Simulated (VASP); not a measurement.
# KLuS2 (R-3m) in VASP: notebook

The runs below take KLuS2 through single point, with LDA.

Program: VASP 6.6.1. These are calculated values, not measurements. Logs are shortened: lines on timing, memory, paths and dates and some standing lists are left out, and cuts for length are marked.

## (1) The cell of the first run

The structure is trigonal, space group R-3m (No. 166). The conventional cell has a = 4.026 Å, b = 4.026 Å, c = 22.300 Å, α = 90.00°, β = 90.00°, γ = 120.00°. K (site symmetry -3m) has 6 S at 3.22 Å and 6 K at 4.03 Å within 4.2 Å. Lu (site symmetry -3m) has 6 S at 2.76 Å within 3.6 Å. Within 3.6 Å of S (site symmetry 3m) lie 3 Lu at 2.76 Å and 3 K at 3.22 Å.

## (2) Single point, LDA (26.09 Å³/atom)

The input, INCAR:

```
ALGO     = Normal         # electronic algorithm
EDIFF    = 1E-7           # SCF threshold, eV
ENCUT    = 520            # plane-wave cutoff, eV
GGA      = CA             # functional
ISIF     = 2              # what is computed and relaxed
ISMEAR   = -1             # smearing method
LASPH    = True           # aspherical terms in the spheres
LCHARG   = False          # write CHGCAR
LREAL    = False          # projectors in reciprocal space
LWAVE    = False          # write WAVECAR
NBANDS   = 31             # bands
NELM     = 60             # most SCF steps
PREC     = Accurate       # precision mode
SIGMA    = 0.01           # smearing width, eV
```

The input, KPOINTS:

```
k-points
0
Gamma
  7 7 7
```

The input, POSCAR:

```
KLuS2
1.0
    2.0132267719      1.1623370187      7.4333139477
   -2.0132267719      1.1623370187      7.4333139477
    0.0000000000     -2.3246740373      7.4333139477
K Lu S
1 1 2
Direct
    0.0000000000      0.0000000000      0.0000000000
    0.5000000000      0.5000000000      0.5000000000
    0.2336900000      0.2336900000      0.2336900000
    0.7663100000      0.7663100000      0.7663100000
```

Potentials or basis: VASP PAW PBE potentials, release 64 (K_sv, Lu, S).

Started as:

```bash
> cat potpaw_PBE.64/K_sv/POTCAR potpaw_PBE.64/Lu/POTCAR potpaw_PBE.64/S/POTCAR > POTCAR
> mpirun -np 1 vasp_std > vasp.out
```

OUTCAR:

```text
EDIFF = 1E-7
   ENCUT = 520
   GGA = CA
   ISIF = 2
   ISMEAR = -1
   LASPH = True
   LREAL = False
   NELM = 60
   PREC = Accurate

 ion  position               nearest neighbor table
   1  0.000  0.000  0.000-   4 3.22   3 3.22   4 3.22   4 3.22   3 3.22   3 3.22
   2  0.500  0.500  0.500-   3 2.76   4 2.76   3 2.76   3 2.76   4 2.76   4 2.76
   3  0.234  0.234  0.234-   2 2.76   2 2.76   2 2.76   1 3.22   1 3.22   1 3.22
   4  0.766  0.766  0.766-   2 2.76   2 2.76   2 2.76   1 3.22   1 3.22   1 3.22

  LATTYP: Found a trigonal (rhomboedric) cell.
 ALAT       =     7.7883416480
 COS(alpha) =     0.8663634051

  Lattice vectors:

 A1 = (   2.0132267719,   1.1623370187,   7.4333139477)
 A2 = (  -2.0132267719,   1.1623370187,   7.4333139477)
 A3 = (   0.0000000000,  -2.3246740373,   7.4333139477)

Analysis of symmetry for initial positions (statically):
=====================================================================
 Subroutine PRICEL returns:
 Original cell was already a primitive cell.

 Routine SETGRP: Setting up the symmetry group for a
 trigonal (rhombohedral) supercell.

 Subroutine GETGRP returns: Found 12 space group operations
 (whereof 12 operations were pure point group operations)
 out of a pool of 12 trial point group operations.

The static configuration has the point symmetry D_3d.

Analysis of symmetry for dynamics (positions and initial velocities):
=====================================================================
 Subroutine PRICEL returns:
 Original cell was already a primitive cell.

 Routine SETGRP: Setting up the symmetry group for a
 trigonal (rhombohedral) supercell.

 Subroutine GETGRP returns: Found 12 space group operations
 (whereof 12 operations were pure point group operations)
 out of a pool of 12 trial point group operations.

The dynamic configuration has the point symmetry D_3d.

 Subroutine INISYM returns: Found 12 space group operations
 (whereof 12 operations are pure point group operations),
 and found     1 'primitive' translations

----------------------------------------------------------------------------------------

                                     Primitive cell

  volume of cell :     104.3659

  direct lattice vectors                    reciprocal lattice vectors
     2.013226772  1.162337019  7.433313948     0.248357516  0.143389279  0.044843166
    -2.013226772  1.162337019  7.433313948    -0.248357516  0.143389279  0.044843166
     0.000000000 -2.324674037  7.433313948     0.000000000 -0.286778557  0.044843166

  length of vectors
     7.788341648  7.788341648  7.788341648     0.290263416  0.290263416  0.290263416

  position of ions in fractional coordinates (direct lattice)
     0.000000000  0.000000000  0.000000000
     0.500000000  0.500000000  0.500000000
     0.233690000  0.233690000  0.233690000
     0.766310000  0.766310000  0.766310000

  ion indices of the primitive-cell ions
   primitive index   ion index
                 1           1
                 2           2
                 3           3
                 4           4

----------------------------------------------------------------------------------------

 KPOINTS: k-points

Automatic generation of k-mesh.
 Grid dimensions read from file:
 generate k-points for:    7    7    7

 Generating k-lattice:

  Cartesian coordinates                     Fractional coordinates (reciprocal lattice)
     0.035479645  0.020484183  0.006406167     0.142857143 -0.000000000 -0.000000000
    -0.035479645  0.020484183  0.006406167    -0.000000000  0.142857143 -0.000000000
     0.000000000 -0.040968365  0.006406167     0.000000000  0.000000000  0.142857143

  Length of vectors
     0.041466202  0.041466202  0.041466202

  Shift w.r.t. Gamma in fractional coordinates (k-lattice)
     0.000000000  0.000000000  0.000000000

 Subroutine IBZKPT returns following result:
 ===========================================

 Found     44 irreducible k-points:

 Following reciprocal coordinates:
            Coordinates               Weight
  0.000000  0.000000  0.000000      1.000000
  0.142857  0.000000  0.000000      6.000000
  0.285714  0.000000  0.000000      6.000000
  0.428571  0.000000  0.000000      6.000000
  0.142857  0.142857  0.000000      6.000000
  0.285714  0.142857  0.000000     12.000000
[... 16 lines left out ...]
  0.285714  0.285714  0.142857      6.000000
  0.428571  0.285714  0.142857     12.000000
 [... further k-points ...]
   k-points           NKPTS =     44   k-points in BZ     NKDIM =     44   number of bands    NBANDS=     31
   number of dos      NEDOS =    301   number of ions     NIONS =      4
   total plane-waves  NPLWV = 216000
   dimension x,y,z NGX =    60 NGY =   60 NGZ =   60
   dimension x,y,z NGXF=   120 NGYF=  120 NGZF=  120
   ions per type =               1   1   2
   NGX,Y,Z   is equivalent  to a cutoff of  12.81, 12.81, 12.81 a.u.
   NGXF,Y,Z  is equivalent  to a cutoff of  25.61, 25.61, 25.61 a.u.
 SYSTEM =  unknown system
   PREC   = accura    normal or accurate (medium, high low for compatibility)
   ISTART =      0    job   : 0-new  1-cont  2-samecut
   ICHARG =      2    charge: 1-file 2-atom 10-const
   ISPIN  =      1    spin polarized calculation?
   LNONCOLLINEAR =      F non collinear calculations
   LSORBIT =      F    spin-orbit coupling
   LASPH  =      T    aspherical Exc in radial PAW
   ENCUT  =  520.0 eV  38.22 Ry    6.18 a.u.  14.48 14.48 14.48*2*pi/ulx,y,z
   NELM   =     60;   NELMIN=  2; NELMDL= -5     # of ELM steps
   EDIFF  = 0.1E-06   stopping-criterion for ELM
   LREAL  =      F    real-space projection
   EDIFFG = 0.1E-05   stopping-criterion for IOM
   NSW    =      0    number of steps for IOM
   IBRION =     -1    ionic relax: 0-MD 1-quasi-New 2-CG
   NFREE  =      0    steps in history (QN), initial steepest desc. (CG)
   ISIF   =      2    stress and relaxation
   ISYM   =      2    0-nonsym 1-usesym 2-fastsym
   POTIM  = 0.5000    time-step for ionic-motion
   TEBEG  =    0.0;   TEEND  =   0.0 temperature during run
   PSTRESS=    0.0 pullay stress
   NELECT =      46.0000    total number of electrons
   NUPDOWN=      -1.0000    fix difference up-down
   EMIN   =  10.00;   EMAX   =-10.00  energy-range for DOS
   EFERMI =   0.00;   METHOD = LEGACY
   ISMEAR =    -1;   SIGMA  =   0.01  broadening in eV -4-tet -1-fermi 0-gaus
   EFERMI_NEDOS =   21; number of points for ismear=-14 and -15
   IALGO  =     38    algorithm
   IMIX   =      4    mixing-type and parameters
     AMIX     =   0.40;   BMIX     =  1.00
     AMIX_MAG =   1.60;   BMIX_MAG =  1.00
  volume/ion in A,a.u.               =      26.09       176.07
  Fermi-wavevector in a.u.,A,eV,Ry     =   1.245875  2.354363 21.119038  1.552206
  Thomas-Fermi vector in A             =   2.380078
   LORBIT       =      0    0 simple, 1 ext, 2 COOP (PROOUT), +10 PAW based schemes
   GGA     = CA    functional components
   LHFCALC =     F    Hartree Fock is set to
   AEXX    =    0.0000 exact exchange contribution
   IVDW    =     0    specifies the selected vdW correction
   LEPSILON=     F    determine dielectric tensor
   LRPA    =     F    only Hartree local field effects (RPA)
 non-spin polarized calculation
  energy-cutoff  :      520.00
  volume of cell :      104.37
 maximum number of plane-waves:      2832
 NGX is ok and might be reduce to    60
   NGX = 29   NGY = 29   NGZ = 29

 number of electron      45.9999996 magnetization

 Free energy of the ion-electron system (eV)
  ---------------------------------------------------
  ext. energy  EPLUGINS =         0.00000000
  ---------------------------------------------------
  free energy    TOTEN  =       -23.25101005 eV

  energy without entropy =      -23.25101005  energy(sigma->0) =      -23.25101005

 E-fermi :   1.3898     XC(G=0):  -9.4880

 val. band max:        1.1549559452   @ k =   0.0000   0.0000   0.0000
 cond. band min:       3.3722592286   @ k =  -0.4286  -0.4286   0.1429
 fundamental gap:      2.2173032834
 Fermi energy:         1.3897908758

 k-point     1 :       0.0000    0.0000    0.0000
  band No.  band energies     occupation
      1     -53.7953      2.00000
      2     -27.6058      2.00000
      3     -24.6868      2.00000
      4     -24.5943      2.00000
      5     -24.5943      2.00000
      6     -11.5006      2.00000
[... 23 lines left out ...]
     30       6.6505      0.00000
     31       7.6054      0.00000

 k-point     2 :       0.1429    0.0000    0.0000
  band No.  band energies     occupation
      1     -53.7949      2.00000
      2     -27.6014      2.00000
      3     -24.6829      2.00000
      4     -24.6138      2.00000
      5     -24.5986      2.00000
      6     -11.4695      2.00000
[... 23 lines left out ...]
     30       7.3276      0.00000
     31       7.8840      0.00000

 k-point     3 :       0.2857    0.0000    0.0000
  band No.  band energies     occupation
      1     -53.7939      2.00000
      2     -27.5913      2.00000
      3     -24.6745      2.00000
      4     -24.6569      2.00000
      5     -24.6083      2.00000
      6     -11.4930      2.00000
[... 23 lines left out ...]
     30       7.1420      0.00000
     31       7.8370      0.00000

 k-point     4 :       0.4286    0.0000    0.0000
  band No.  band energies     occupation
      1     -53.7931      2.00000
      2     -27.5833      2.00000
      3     -24.6922      2.00000
      4     -24.6665      2.00000
      5     -24.6161      2.00000
      6     -11.5989      2.00000
[... 635 lines left out ...]
     30       7.2973      0.00000
     31       7.8347      0.00000

 k-point    23 :       0.2857    0.2857    0.1429
  band No.  band energies     occupation
      1     -53.7949      2.00000
      2     -27.6014      2.00000
      3     -24.6828      2.00000
      4     -24.6138      2.00000
      5     -24.5986      2.00000
      6     -11.4972      2.00000
[... 23 lines left out ...]
     30       7.0979      0.00000
     31       7.7495      0.00000

 k-point    24 :       0.4286    0.2857    0.1429
  band No.  band energies     occupation
      1     -53.7941      2.00000
      2     -27.5941      2.00000
      3     -24.6766      2.00000
      4     -24.6424      2.00000
      5     -24.6084      2.00000
      6     -11.4421      2.00000
[... 23 lines left out ...]
     30       7.3674      0.00000
     31       7.9962      0.00000

 [... further k-points ...]

------------------------ aborting loop because EDIFF is reached ----------------------------------------

  FORCE on cell =-STRESS in cart. coord.  units (eV):
  Direction    XX          YY          ZZ          XY          YZ          ZX
  --------------------------------------------------------------------------------------
  -------------------------------------------------------------------------------------
  Total       -4.0244915     -4.0244915     -3.9861272      0.0000000     -0.0000000      0.0000000
  in kB      -61.7821628    -61.7821627    -61.1932116      0.0000000     -0.0000000      0.0000000
  external PRESSURE =     -61.5858457 kB  Pullay stress =       0.0000000 kB

 VOLUME and BASIS-vectors are now :
 -----------------------------------------------------------------------------
  energy-cutoff  :      520.00
  volume of cell :      104.37
      direct lattice vectors                 reciprocal lattice vectors
     2.013226772  1.162337019  7.433313948     0.248357516  0.143389279  0.044843166
    -2.013226772  1.162337019  7.433313948    -0.248357516  0.143389279  0.044843166
     0.000000000 -2.324674037  7.433313948     0.000000000 -0.286778557  0.044843166

 POSITION                                       TOTAL-FORCE (eV/Angst)
 -----------------------------------------------------------------------------------
      0.00000      0.00000      0.00000         0.000000      0.000000     -0.000000
      0.00000      0.00000     11.14997        -0.000000      0.000000     -0.000000
      0.00000      0.00000      5.21127         0.000000     -0.000000     -0.532344
      0.00000      0.00000     17.08867         0.000000      0.000000      0.532344
 -----------------------------------------------------------------------------------
    total drift:                                0.000000      0.000000     -0.000000

  FREE ENERGIE OF THE ION-ELECTRON SYSTEM (eV)
  ---------------------------------------------------
  free  energy   TOTEN  =       -23.2510100461 eV

  energy  without entropy=      -23.2510100461  energy(sigma->0) =      -23.25101005
```

Wall time 6.4 min (1 thread of Intel Xeon Platinum 8488C (Sapphire Rapids), shared host); peak memory 0.47 GiB.

Results:

```
Free energy            : -23.2510 eV
Pressure               : -6.2 GPa
Largest force          : 0.532 eV/Å
Band gap on the k mesh : 2.22 eV (least direct gap 3.00 eV)
```

Forces on the atoms (eV/Å):
```
K    0.000  0.000  0.000
Lu   0.000  0.000  0.000
S    0.000  0.000 -0.532
S    0.000  0.000  0.532
```

Levels at points of the mesh, in eV from the valence-band top:
```tsv
k point	band 19	band 20	band 21	band 22	band 23	band 24	band 25	band 26	band 27	band 28
(0.00, 0.00, 0.00)	-1.58	-1.58	-0.32	0.00	0.00	3.08	3.49	3.52	3.52	5.29
```

Caveat: the cell stands under tension; the PAW data sets were made with another functional, which shifts forces and pressure a little; spin-orbit coupling is left out, which moves the levels of the heavy elements; an odd mesh through Γ misses points on the zone boundary, where band edges can lie.

## (3) Single point, LDA

This run uses another cell than the first one, of 24.61 Å³/atom.

The input, INCAR:

```
ALGO = Normal ; EDIFF = 1E-6
ENCUT = 520 ; GGA = CA
ISIF = 2 ; ISMEAR = -1
LASPH = True ; LCHARG = False
LREAL = False ; LWAVE = False
NBANDS = 31 ; NELM = 60
PREC = Accurate ; SIGMA = 0.01
```

KPOINTS is that of step 2.

The input, POSCAR:

```
KLuS2
1.0
    1.9745012299      1.1399788166      7.2903300000
   -1.9745012299      1.1399788166      7.2903300000
    0.0000000000     -2.2799576331      7.2903300000
K Lu S
1 1 2
Direct
    0.0000000000      0.0000000000      0.0000000000
    0.5000000000      0.5000000000      0.5000000000
    0.2336900000      0.2336900000      0.2336900000
    0.7663100000      0.7663100000      0.7663100000
```

Potentials or basis: VASP PAW PBE potentials, release 64 (K_sv, Lu, S).

Started as:

```bash
> cat potpaw_PBE.64/K_sv/POTCAR potpaw_PBE.64/Lu/POTCAR potpaw_PBE.64/S/POTCAR > POTCAR
> mpirun -np 1 vasp_std > vasp.out
```

Run time: 9.2 min. Hardware: 1 thread of AMD EPYC 7R13 (Zen 3), shared host; peak memory 0.42 GiB.

Results (log left out):

```
Free energy            : -23.4311 eV
Pressure               : -3.6 GPa
Largest force          : 0.254 eV/Å
Band gap on the k mesh : 2.11 eV (least direct gap 2.93 eV)
```

Forces on the atoms (eV/Å):
```
K    0.000  0.000  0.000
Lu   0.000  0.000  0.000
S    0.000  0.000 -0.254
S    0.000  0.000  0.254
```

Levels at points of the mesh, in eV from the valence-band top:
```
           k point  band 20  band 21  band 22  band 23  band 24  band 25  band 26  band 27
(0.00, 0.00, 0.00)    -1.75    -0.34     0.00     0.00     3.28     3.51     3.51     3.53
```

Caveat: the cell stands under tension; the PAW data sets were made with another functional, which shifts forces and pressure a little; spin-orbit coupling is left out, which moves the levels of the heavy elements; an odd mesh through Γ misses points on the zone boundary, where band edges can lie.
